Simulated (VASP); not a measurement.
Mg3Fe in VASP: the effect of starting spin order

Crystal: Mg3Fe.

```
Fe Mg
1.0
     2.93339    0.00000    0.00000
     0.00000    4.66957    0.00000
     0.00000    0.00000   10.29764
Fe Mg
2 6
Cartesian
  0.0000 0.0000 0.8177
  0.0000 0.0000 5.9665
  0.0000 2.3348 4.4169
  0.0000 2.3348 9.5657
  1.4667 2.3348 1.6485
  1.4667 2.3348 6.7973
  1.4667 0.0000 3.4146
  1.4667 0.0000 8.5634
```

The cell comes from a database or a generator and needn't be the stable form of this composition.

Alike in all runs:

| Property | Result |
| --- | --- |
| Program | VASP 6.6.1 |
| Task | single point |
| Functional | r2SCAN |
| Potentials or basis | VASP PAW PBE potentials, release 64 (Fe, Mg) |
| Cutoff | 520 eV |
| k mesh | 7 × 5 × 2 |
| Occupations | fermi-dirac, width 0.05 eV |

```csv
starting spin order,energy over the lowest run (meV/atom),pressure (GPa),largest force (eV/Å),final net moment (μB),final largest site moment (μB)
non-magnetic,?,?,?,?,?
ferromagnetic,0.0,3.6,0.29,5.21,2.82
antiferromagnetic,6.9,3.7,0.27,0.00,2.82
ferrimagnetic,6.9,3.8,0.27,0.00,2.82
random collinear,0.0,3.6,0.29,-5.21,2.82
```

Q: What does the run with starting spin order non-magnetic give?

A: Energy over the lowest run 331.0 meV/atom; pressure -1.8 GPa; largest force 0.10 eV/Å; final net moment 0.00 μB; final largest site moment 0.00 μB.

Caveats: the PAW data sets were made with another functional, which shifts forces and pressure a little.

Timing: 5 timed runs behind this (r2SCAN single point; inputs of 8 atoms) took 4.1 to 9.6 min of wall time each (median 8.2 min), on one MPI rank of AMD EPYC 9R45 (Zen 5). Launch command: `mpirun -np 1 vasp_std > vasp.out`. The hosts were shared with other jobs.
